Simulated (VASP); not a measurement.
Crystal: TiO.

```
CELL_PARAMETERS angstrom
3.03100 0.00000 0.00000
-1.51550 2.62492 0.00000
0.00000 0.00000 3.23770
ATOMIC_POSITIONS crystal
Ti 0.63867 0.35194 0.00103
O 0.98033 0.00517 0.47453
```

The cell isn't the ideal one: atoms moved at random, drawn with an rms of 0.1 Å.

| Item | Value |
| --- | --- |
| Program | VASP 6.6.1 |
| Task | relaxation of the atoms |
| Functional | PBE |
| Dispersion | TS-HI |
| Potentials or basis | VASP PAW PBE potentials, release 64 (Ti_sv, O) |
| Cutoff | 520 eV |
| k mesh | 10 × 10 × 8 |
| Occupations | fermi-dirac, width 0.02 eV |
| Spin | no spin polarisation |
| Hubbard terms | Ti d U = 7 eV |

At the start: pressure -27.1 GPa; volume 12.88 Å³/atom.

Task: Where does the relaxation end?

Result: Over 8 steps the energy falls by 5.2 meV/atom; space group P-6m2 (No. 187, to 0.05 Å).

Step by step:
| step | energy change (eV) | largest force (eV/Å) | pressure (GPa) |
| --- | --- | --- | --- |
| 1 | 0.0000 | 0.2048 | -27.13 |
| 2 | -0.0012 | 0.1912 | -27.21 |
| 3 | 0.0160 | 0.0372 | -27.84 |
| 4 | -0.0100 | 0.0355 | -27.96 |
| 5 | -0.0101 | 0.0351 | -27.96 |
| 6 | -0.0102 | 0.0334 | -27.98 |
| 7 | -0.0103 | 0.0267 | -27.99 |
| 8 | -0.0104 | 0.0140 | -27.99 |

Final structure:
```xyz
2
Lattice="3.0310 0.0000 0.0000 -1.5155 2.6249 0.0000 0.0000 0.0000 3.2377" Properties=species:S:1:pos:R:3 pbc="T T T"
Ti    1.4266    0.9046   -0.0428
O    -0.0916    0.0327    1.5825
```

The VASP run behind this (2 atoms in its input) took 16 min of wall time on one MPI rank of Intel Xeon Platinum 8488C (Sapphire Rapids). The host was shared with other jobs.
